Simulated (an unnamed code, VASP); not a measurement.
## TiFe: VASP beside the unnamed code

Aim: how closely do two programs agree when they are given the same cell, functional and k mesh?

Method: plane waves, with VASP 6.6.1 beside it; single point at r2SCAN with rVV10, in the unnamed code.

### 1. The starting structure

It takes space group Pm-3m (No. 221, cubic). The conventional cell has a = 2.976 Å, b = 2.976 Å, c = 2.976 Å, α = 90.00°, β = 90.00°, γ = 90.00°. Ti has 8 Fe at 2.58 Å nearest. Fe has 8 Ti at 2.58 Å nearest. Farther neighbours are not listed.

### 2. VASP: single point, r2SCAN with rVV10

A single point gives forces, pressure and levels at one fixed geometry, so differences don't come from the geometry; what else differs is listed under the comparison.

Lines of VASP's logs that name or quote its potential files are left out.

INCAR

```
SYSTEM = TiFe
PREC = Accurate
ENCUT = 400
EDIFF = 1E-06
NELM = 100
ISMEAR = 1
SIGMA = 0.2
LREAL = .FALSE.
ALGO = Normal
METAGGA = R2SCAN
LUSE_VDW = .TRUE.
IVDW_NL = 2
BPARAM = 11.95
CPARAM = 0.0093
LASPH = .TRUE.
NBANDS = 20
ISPIN = 2
MAGMOM = 1 3
LMAXMIX = 4
LORBIT = 11
LWAVE = .FALSE.
LCHARG = .FALSE.
KPAR = 4
ISIF = 2
```

POSCAR

```
TiFe
1.0
    2.9760000000      0.0000000000      0.0000000000
    0.0000000000      2.9760000000      0.0000000000
    0.0000000000      0.0000000000      2.9760000000
Ti Fe
1 1
Direct
    0.5000000000      0.5000000000      0.5000000000
    0.0000000000      0.0000000000      0.0000000000
```

KPOINTS

```
Automatic mesh
0
Gamma
8 8 8
0 0 0
```

Potentials, in the order of the species: Ti_sv and Fe (PBE family, release 64).

On the command line:

```bash
mpirun -np 4 vasp_std
```

Numbers of over 12 decimals in the logs are rounded to 6 here.

The log of the run:

```text
[banner, memory and clock lines left out]
running    4 mpi-ranks, on    1 nodes
 distrk:  each k-point on    1 cores,    4 groups
 distr:  one band on    1 cores,    1 groups

 POSCAR found type information on POSCAR TiFe
 POSCAR found :  2 types and       2 ions
|                                                                             |
|               ----> ADVICE to this user running VASP <----                  |
|                                                                             |
|     You have switched on vdW-DFT.                                           |
|     This routine was written and supplied by Jiri Klimes. We recommend      |
|     that you carefully read and cite the following publications:            |
|       J. Klimes, D.R. Bowler, A. Michelides                                 |
|          J. Phys.: Cond Matt. 22 022201 (2010)                              |
|       J. Klimes, D.R. Bowler, A. Michelides                                 |
|          Phys. Rev. B. 83, 195131 (2011)                                    |
|     and references therein.                                                 |
|                                                                             |

|                                                                             |
|               ----> ADVICE to this user running VASP <----                  |
|                                                                             |
|     You enforced a specific xc type in the INCAR file but a different       |
|     [... a line on the potential file left out ...]
|     I HOPE YOU KNOW WHAT YOU ARE DOING!                                     |
|                                                                             |

 LDA part: xc-table for (None), standard interpolation
 POSCAR, INCAR and KPOINTS ok, starting setup
 FFT: planning ... GRIDC
 FFT: planning ... GRID_SOFT
 FFT: planning ... GRID
 WAVECAR not read
 entering main loop
       N       E                     dE             d eps       ncg     rms          rms(c)
Total rVV10 correction in eV:      0.4882456    21.9638069
Total rVV10 correction in eV:      0.4882456    21.9638069
Total rVV10 correction in eV:      0.4882456    21.9638069
Total rVV10 correction in eV:      0.4882456    21.9638069
DAV:   1     0.142433162309E+03    0.14243E+03   -0.87955E+03  2968   0.112E+03
DAV:   2    -0.177081186339E+02   -0.16014E+03   -0.15274E+03  2816   0.298E+02
DAV:   3    -0.318728837151E+02   -0.14165E+02   -0.13728E+02  4332   0.831E+01
DAV:   4    -0.324826199575E+02   -0.60974E+00   -0.60361E+00  3416   0.140E+01
DAV:   5    -0.325008154633E+02   -0.18196E-01   -0.18189E-01  3332   0.250E+00    0.192E+01
Total rVV10 correction in eV:      0.4410866    21.9638066
Total rVV10 correction in eV:      0.4410866    21.9638066
Total rVV10 correction in eV:      0.4410866    21.9638066
Total rVV10 correction in eV:      0.4410866    21.9638066
DAV:   6    -0.318686456850E+02    0.63217E+00   -0.27083E+01  3264   0.735E+01    0.230E+01
Total rVV10 correction in eV:      0.4497419    21.9638067
Total rVV10 correction in eV:      0.4497419    21.9638067
Total rVV10 correction in eV:      0.4497419    21.9638067
Total rVV10 correction in eV:      0.4497419    21.9638067
DAV:   7    -0.272589920490E+02    0.46097E+01   -0.19359E+01  3444   0.454E+01    0.786E+00
Total rVV10 correction in eV:      0.4436430    21.9638069
Total rVV10 correction in eV:      0.4436430    21.9638069
Total rVV10 correction in eV:      0.4436430    21.9638069
Total rVV10 correction in eV:      0.4436430    21.9638069
DAV:   8    -0.272577592041E+02    0.12328E-02   -0.14839E+00  3812   0.113E+01    0.232E+00
Total rVV10 correction in eV:      0.4413536    21.9638070
Total rVV10 correction in eV:      0.4413536    21.9638070
Total rVV10 correction in eV:      0.4413536    21.9638070
Total rVV10 correction in eV:      0.4413536    21.9638070
DAV:   9    -0.272656499218E+02   -0.78907E-02   -0.11912E-01  3728   0.259E+00    0.169E+00
Total rVV10 correction in eV:      0.4400174    21.9638070
Total rVV10 correction in eV:      0.4400174    21.9638070
Total rVV10 correction in eV:      0.4400174    21.9638070
Total rVV10 correction in eV:      0.4400174    21.9638070
DAV:  10    -0.273009908992E+02   -0.35341E-01   -0.60548E-02  3540   0.244E+00    0.744E-01
Total rVV10 correction in eV:      0.4404006    21.9638071
Total rVV10 correction in eV:      0.4404006    21.9638071
Total rVV10 correction in eV:      0.4404006    21.9638071
Total rVV10 correction in eV:      0.4404006    21.9638071
DAV:  11    -0.273047703389E+02   -0.37794E-02   -0.55135E-03  3540   0.645E-01    0.295E-01
Total rVV10 correction in eV:      0.4408767    21.9638071
[...]
Total rVV10 correction in eV:      0.4405277    21.9638071
Total rVV10 correction in eV:      0.4405277    21.9638071
DAV:  16    -0.273094073873E+02   -0.13274E-02   -0.63458E-03  4112   0.571E-01    0.169E-01
Total rVV10 correction in eV:      0.4401683    21.9638071
Total rVV10 correction in eV:      0.4401683    21.9638071
Total rVV10 correction in eV:      0.4401683    21.9638071
Total rVV10 correction in eV:      0.4401683    21.9638071
DAV:  17    -0.273127922939E+02   -0.33849E-02   -0.86077E-02  3756   0.214E+00    0.147E-01
Total rVV10 correction in eV:      0.4400462    21.9638072
[...]
DAV:  26    -0.273154268055E+02    0.70174E-03   -0.22390E-02  3644   0.102E+00    0.106E-01
Total rVV10 correction in eV:      0.4393099    21.9638072
Total rVV10 correction in eV:      0.4393099    21.9638072
Total rVV10 correction in eV:      0.4393099    21.9638072
Total rVV10 correction in eV:      0.4393099    21.9638072
DAV:  27    -0.273158215866E+02   -0.39478E-03   -0.54199E-03  3616   0.546E-01    0.189E-01
Total rVV10 correction in eV:      0.4393737    21.9638072
Total rVV10 correction in eV:      0.4393737    21.9638072
Total rVV10 correction in eV:      0.4393737    21.9638072
Total rVV10 correction in eV:      0.4393737    21.9638072
DAV:  28    -0.273152261596E+02    0.59543E-03   -0.70822E-03  3788   0.591E-01    0.125E-01
Total rVV10 correction in eV:      0.4395113    21.9638072
Total rVV10 correction in eV:      0.4395113    21.9638072
Total rVV10 correction in eV:      0.4395113    21.9638072
Total rVV10 correction in eV:      0.4395113    21.9638072
DAV:  29    -0.273149218825E+02    0.30428E-03   -0.18569E-02  3924   0.969E-01    0.751E-02
Total rVV10 correction in eV:      0.4395350    21.9638072
Total rVV10 correction in eV:      0.4395350    21.9638072
Total rVV10 correction in eV:      0.4395350    21.9638072
Total rVV10 correction in eV:      0.4395350    21.9638072
DAV:  30    -0.273154359669E+02   -0.51408E-03   -0.91596E-04  3452   0.246E-01    0.836E-02
Total rVV10 correction in eV:      0.4395639    21.9638072
Total rVV10 correction in eV:      0.4395639    21.9638072
Total rVV10 correction in eV:      0.4395639    21.9638072
Total rVV10 correction in eV:      0.4395639    21.9638072
DAV:  31    -0.273154558999E+02   -0.19933E-04   -0.67126E-04  3772   0.198E-01    0.621E-02
Total rVV10 correction in eV:      0.4395881    21.9638072
Total rVV10 correction in eV:      0.4395881    21.9638072
Total rVV10 correction in eV:      0.4395881    21.9638072
Total rVV10 correction in eV:      0.4395881    21.9638072
DAV:  32    -0.273154917973E+02   -0.35897E-04   -0.79104E-04  4032   0.198E-01    0.483E-02
Total rVV10 correction in eV:      0.4396293    21.9638072
Total rVV10 correction in eV:      0.4396293    21.9638072
Total rVV10 correction in eV:      0.4396293    21.9638072
Total rVV10 correction in eV:      0.4396293    21.9638072
DAV:  33    -0.273154675796E+02    0.24218E-04   -0.25928E-03  3872   0.348E-01    0.299E-02
Total rVV10 correction in eV:      0.4396604    21.9638072
Total rVV10 correction in eV:      0.4396604    21.9638072
Total rVV10 correction in eV:      0.4396604    21.9638072
Total rVV10 correction in eV:      0.4396604    21.9638072
DAV:  34    -0.273154385234E+02    0.29056E-04   -0.15725E-03  4252   0.270E-01    0.373E-02
Total rVV10 correction in eV:      0.4396947    21.9638072
Total rVV10 correction in eV:      0.4396947    21.9638072
Total rVV10 correction in eV:      0.4396947    21.9638072
Total rVV10 correction in eV:      0.4396947    21.9638072
DAV:  35    -0.273153617045E+02    0.76819E-04   -0.14476E-03  3944   0.262E-01    0.431E-02
Total rVV10 correction in eV:      0.4396996    21.9638072
Total rVV10 correction in eV:      0.4396996    21.9638072
Total rVV10 correction in eV:      0.4396996    21.9638072
Total rVV10 correction in eV:      0.4396996    21.9638072
DAV:  36    -0.273154128821E+02   -0.51178E-04   -0.62968E-05  3232   0.630E-02    0.465E-02
Total rVV10 correction in eV:      0.4397080    21.9638072
Total rVV10 correction in eV:      0.4397080    21.9638072
Total rVV10 correction in eV:      0.4397080    21.9638072
Total rVV10 correction in eV:      0.4397080    21.9638072
DAV:  37    -0.273153980413E+02    0.14841E-04   -0.66101E-05  3680   0.640E-02    0.409E-02
Total rVV10 correction in eV:      0.4397080    21.9638072
Total rVV10 correction in eV:      0.4397080    21.9638072
Total rVV10 correction in eV:      0.4397080    21.9638072
Total rVV10 correction in eV:      0.4397080    21.9638072
DAV:  38    -0.273154139204E+02   -0.15879E-04   -0.10322E-05  3868   0.224E-02    0.413E-02
Total rVV10 correction in eV:      0.4397136    21.9638072
Total rVV10 correction in eV:      0.4397136    21.9638072
Total rVV10 correction in eV:      0.4397136    21.9638072
Total rVV10 correction in eV:      0.4397136    21.9638072
DAV:  39    -0.273154047673E+02    0.91531E-05   -0.30381E-05  3440   0.421E-02    0.377E-02
Total rVV10 correction in eV:      0.4397190    21.9638072
Total rVV10 correction in eV:      0.4397190    21.9638072
Total rVV10 correction in eV:      0.4397190    21.9638072
Total rVV10 correction in eV:      0.4397190    21.9638072
DAV:  40    -0.273154108165E+02   -0.60491E-05   -0.15808E-05  3868   0.322E-02    0.339E-02
Total rVV10 correction in eV:      0.4397174    21.9638072
Total rVV10 correction in eV:      0.4397174    21.9638072
Total rVV10 correction in eV:      0.4397174    21.9638072
Total rVV10 correction in eV:      0.4397174    21.9638072
DAV:  41    -0.273154121312E+02   -0.13147E-05   -0.57305E-06  3320   0.213E-02    0.342E-02
Total rVV10 correction in eV:      0.4397166    21.9638072
Total rVV10 correction in eV:      0.4397166    21.9638072
Total rVV10 correction in eV:      0.4397166    21.9638072
Total rVV10 correction in eV:      0.4397166    21.9638072
DAV:  42    -0.273154160849E+02   -0.39538E-05   -0.17355E-06  1416   0.102E-02    0.334E-02
Total rVV10 correction in eV:      0.4397139    21.9638072
Total rVV10 correction in eV:      0.4397139    21.9638072
Total rVV10 correction in eV:      0.4397139    21.9638072
Total rVV10 correction in eV:      0.4397139    21.9638072
DAV:  43    -0.273154221025E+02   -0.60176E-05   -0.73813E-06  1828   0.189E-02    0.339E-02
Total rVV10 correction in eV:      0.4397130    21.9638072
Total rVV10 correction in eV:      0.4397130    21.9638072
Total rVV10 correction in eV:      0.4397130    21.9638072
Total rVV10 correction in eV:      0.4397130    21.9638072
DAV:  44    -0.273154226187E+02   -0.51614E-06   -0.10829E-06  1868   0.639E-03
Total rVV10 correction in eV:      0.4396673    21.9638072
Total rVV10 correction in eV:      0.4396673    21.9638072
Total rVV10 correction in eV:      0.4396673    21.9638072
Total rVV10 correction in eV:      0.4396673    21.9638072
Total rVV10 correction in eV:      0.4397094    21.9638072
Total rVV10 correction in eV:      0.4397094    21.9638072
Total rVV10 correction in eV:      0.4397094    21.9638072
Total rVV10 correction in eV:      0.4397094    21.9638072
   1 F= -.27315423E+02 E0= -.27315970E+02  d E =0.164235E-02  mag=     0.0103
```

Parts of OUTCAR (step 2):

```text
ion  position               nearest neighbor table
   1  0.500  0.500  0.500-   2 2.58   2 2.58   2 2.58   2 2.58   2 2.58   2 2.58   2 2.58   2 2.58

  LATTYP: Found a simple cubic cell.
 ALAT       =     2.9760000000

 Subroutine GETGRP returns: Found 48 space group operations
 (whereof 48 operations were pure point group operations)

The static configuration has the point symmetry O_h .

 Found     35 irreducible k-points:

   k-points           NKPTS =     35   k-points in BZ     NKDIM =     35   number of bands    NBANDS=     20

   dimension x,y,z NGX =    20 NGY =   20 NGZ =   20
   dimension x,y,z NGXF=    40 NGYF=   40 NGZF=   40

   ENCUT  =  400.0 eV  29.40 Ry    5.42 a.u.   4.85  4.85  4.85*2*pi/ulx,y,z

   NELECT =      20.0000    total number of electrons

 k-points in reciprocal lattice and weights: Automatic mesh
   0.00000000  0.00000000  0.00000000       0.002
   0.12500000  0.00000000  0.00000000       0.012
   0.25000000  0.00000000  0.00000000       0.012
   0.37500000  0.00000000  0.00000000       0.012
   0.50000000  0.00000000  0.00000000       0.006
   0.12500000  0.12500000  0.00000000       0.023
   0.25000000  0.12500000  0.00000000       0.047
   0.37500000  0.12500000  0.00000000       0.047
   0.50000000  0.12500000  0.00000000       0.023
[...]
0.50000000  0.50000000  0.37500000       0.012
   0.50000000  0.50000000  0.50000000       0.002

 average (electrostatic) potential at core
       1 -77.2996       2 -46.0284

 E-fermi :   8.1447

 spin component 1
 k-point     1 :       0.0000    0.0000    0.0000
  band No.  band energies     occupation
    ...
      6       4.3887      1.00000
      7       4.3888      1.00000
      8       6.8529      1.00000
      9       6.8529      1.00000
     10       6.8529      1.00000
     11       9.5876     -0.00000
     12       9.5876     -0.00000
     13      11.5532     -0.00000
     14      11.5532     -0.00000
     15      11.5532     -0.00000
    ...

 k-point     2 :       0.1250    0.0000    0.0000
  band No.  band energies     occupation
    ...
      6       4.5368      1.00000
      7       4.5392      1.00000
      8       6.8239      1.00000
      9       6.8239      1.00000
     10       6.9105      1.00000
     11       9.4109     -0.00000
     12       9.6451     -0.00000
     13      11.1291     -0.00000
     14      11.1292     -0.00000
     15      11.4799     -0.00000
    ...

 k-point     3 :       0.2500    0.0000    0.0000
  band No.  band energies     occupation
    ...
      6       4.8710      1.00000
      7       4.9514      1.00000
      8       6.7644      1.00000
      9       6.7644      1.00000
     10       7.0588      1.00000
     11       8.9230     -0.00000
     12       9.6709     -0.00000
     13      10.2986     -0.00000
     14      10.2986     -0.00000
     15      11.2950     -0.00000
    ...

 k-point     4 :       0.3750    0.0000    0.0000
  band No.  band energies     occupation
    ...
      6       5.0260      1.00000
      7       5.5124      1.00000
      8       6.7206      1.00000
      9       6.7207      1.00000
     10       7.2209      1.00000
     11       8.2822      0.04462
     12       9.2479     -0.00000
     13       9.6152     -0.00000
     14       9.6152     -0.00000
     15      11.0959     -0.00000
    ...

 k-point     5 :       0.5000    0.0000    0.0000
  band No.  band energies     occupation
    ...
      7       5.8450      1.00000
      8       6.7085      1.00000
      9       6.7086      1.00000
     10       7.2931      1.00000
     11       7.9146      1.03452
     12       8.8064     -0.00002
     13       9.3566     -0.00000
     14       9.3567     -0.00000
     15      11.0082     -0.00000
     16      12.8102      0.00000
    ...

 k-point     6 :       0.1250    0.1250    0.0000
  band No.  band energies     occupation
    ...
      6       4.6605      1.00000
      7       4.7009      1.00000
      8       6.7003      1.00000
      9       6.7749      1.00000
     10       7.0203      1.00000
     11       9.4053     -0.00000
     12       9.6016     -0.00000
     13      10.7086     -0.00000
     14      10.7683     -0.00000
     15      11.5067     -0.00000
    ...

  Total       -1.3149964     -1.3149964     -1.3149964      0.0000000     -0.0000000      0.0000000
  in kB      -79.9348850    -79.9348850    -79.9348850      0.0000000     -0.0000000      0.0000000
  external PRESSURE =     -79.9348850 kB  Pullay stress =       0.0000000 kB

  energy-cutoff  :      400.00
  volume of cell :       26.36
      direct lattice vectors                 reciprocal lattice vectors
     2.976000000  0.000000000  0.000000000     0.336021505  0.000000000  0.000000000
     0.000000000  2.976000000  0.000000000     0.000000000  0.336021505  0.000000000
     0.000000000  0.000000000  2.976000000     0.000000000  0.000000000  0.336021505

 POSITION                                       TOTAL-FORCE (eV/Angst)
 -----------------------------------------------------------------------------------
      1.48800      1.48800      1.48800         0.000000      0.000000      0.000000
      0.00000      0.00000      0.00000         0.000000      0.000000      0.000000
 -----------------------------------------------------------------------------------
    total drift:                               -0.000000      0.000000      0.000000

  FREE ENERGIE OF THE ION-ELECTRON SYSTEM (eV)
  ---------------------------------------------------
  free  energy   TOTEN  =       -27.3154226187 eV

  energy  without entropy=      -27.3170649647  energy(sigma->0) =      -27.31597007

 total charge
# of ion       s       p       d       tot
------------------------------------------
    1        2.251   6.209   1.819  10.279
    2        0.513   0.515   6.329   7.357
--------------------------------------------------
tot          2.765   6.723   8.148  17.636

 magnetization (x)
# of ion       s       p       d       tot
------------------------------------------
    1       -0.010  -0.031  -0.311  -0.353
    2        0.000  -0.041   0.550   0.509
--------------------------------------------------
tot         -0.010  -0.073   0.239   0.156

[... 6 further parts left out ...]
```

SCAN-type functionals tend to overstate the moments of itinerant magnets. At this level the cell is under a tension of 8.0 GPa, so at these settings it is away from equilibrium.

(Part 1 of 3 ends here.)

[Lines on the potential files, build, host, timing and source positions are cut from VASP's logs without a mark.]

[Logs are printed without paths, hosts, clocks, repeated set-up lines and the standing remarks that a program may print on its own settings, such as how far it seeks lower states.]

[Hosts, paths, dates, database ids (printed as entryN), source tags and the programs' standing remarks are cut or masked in the printed files.]
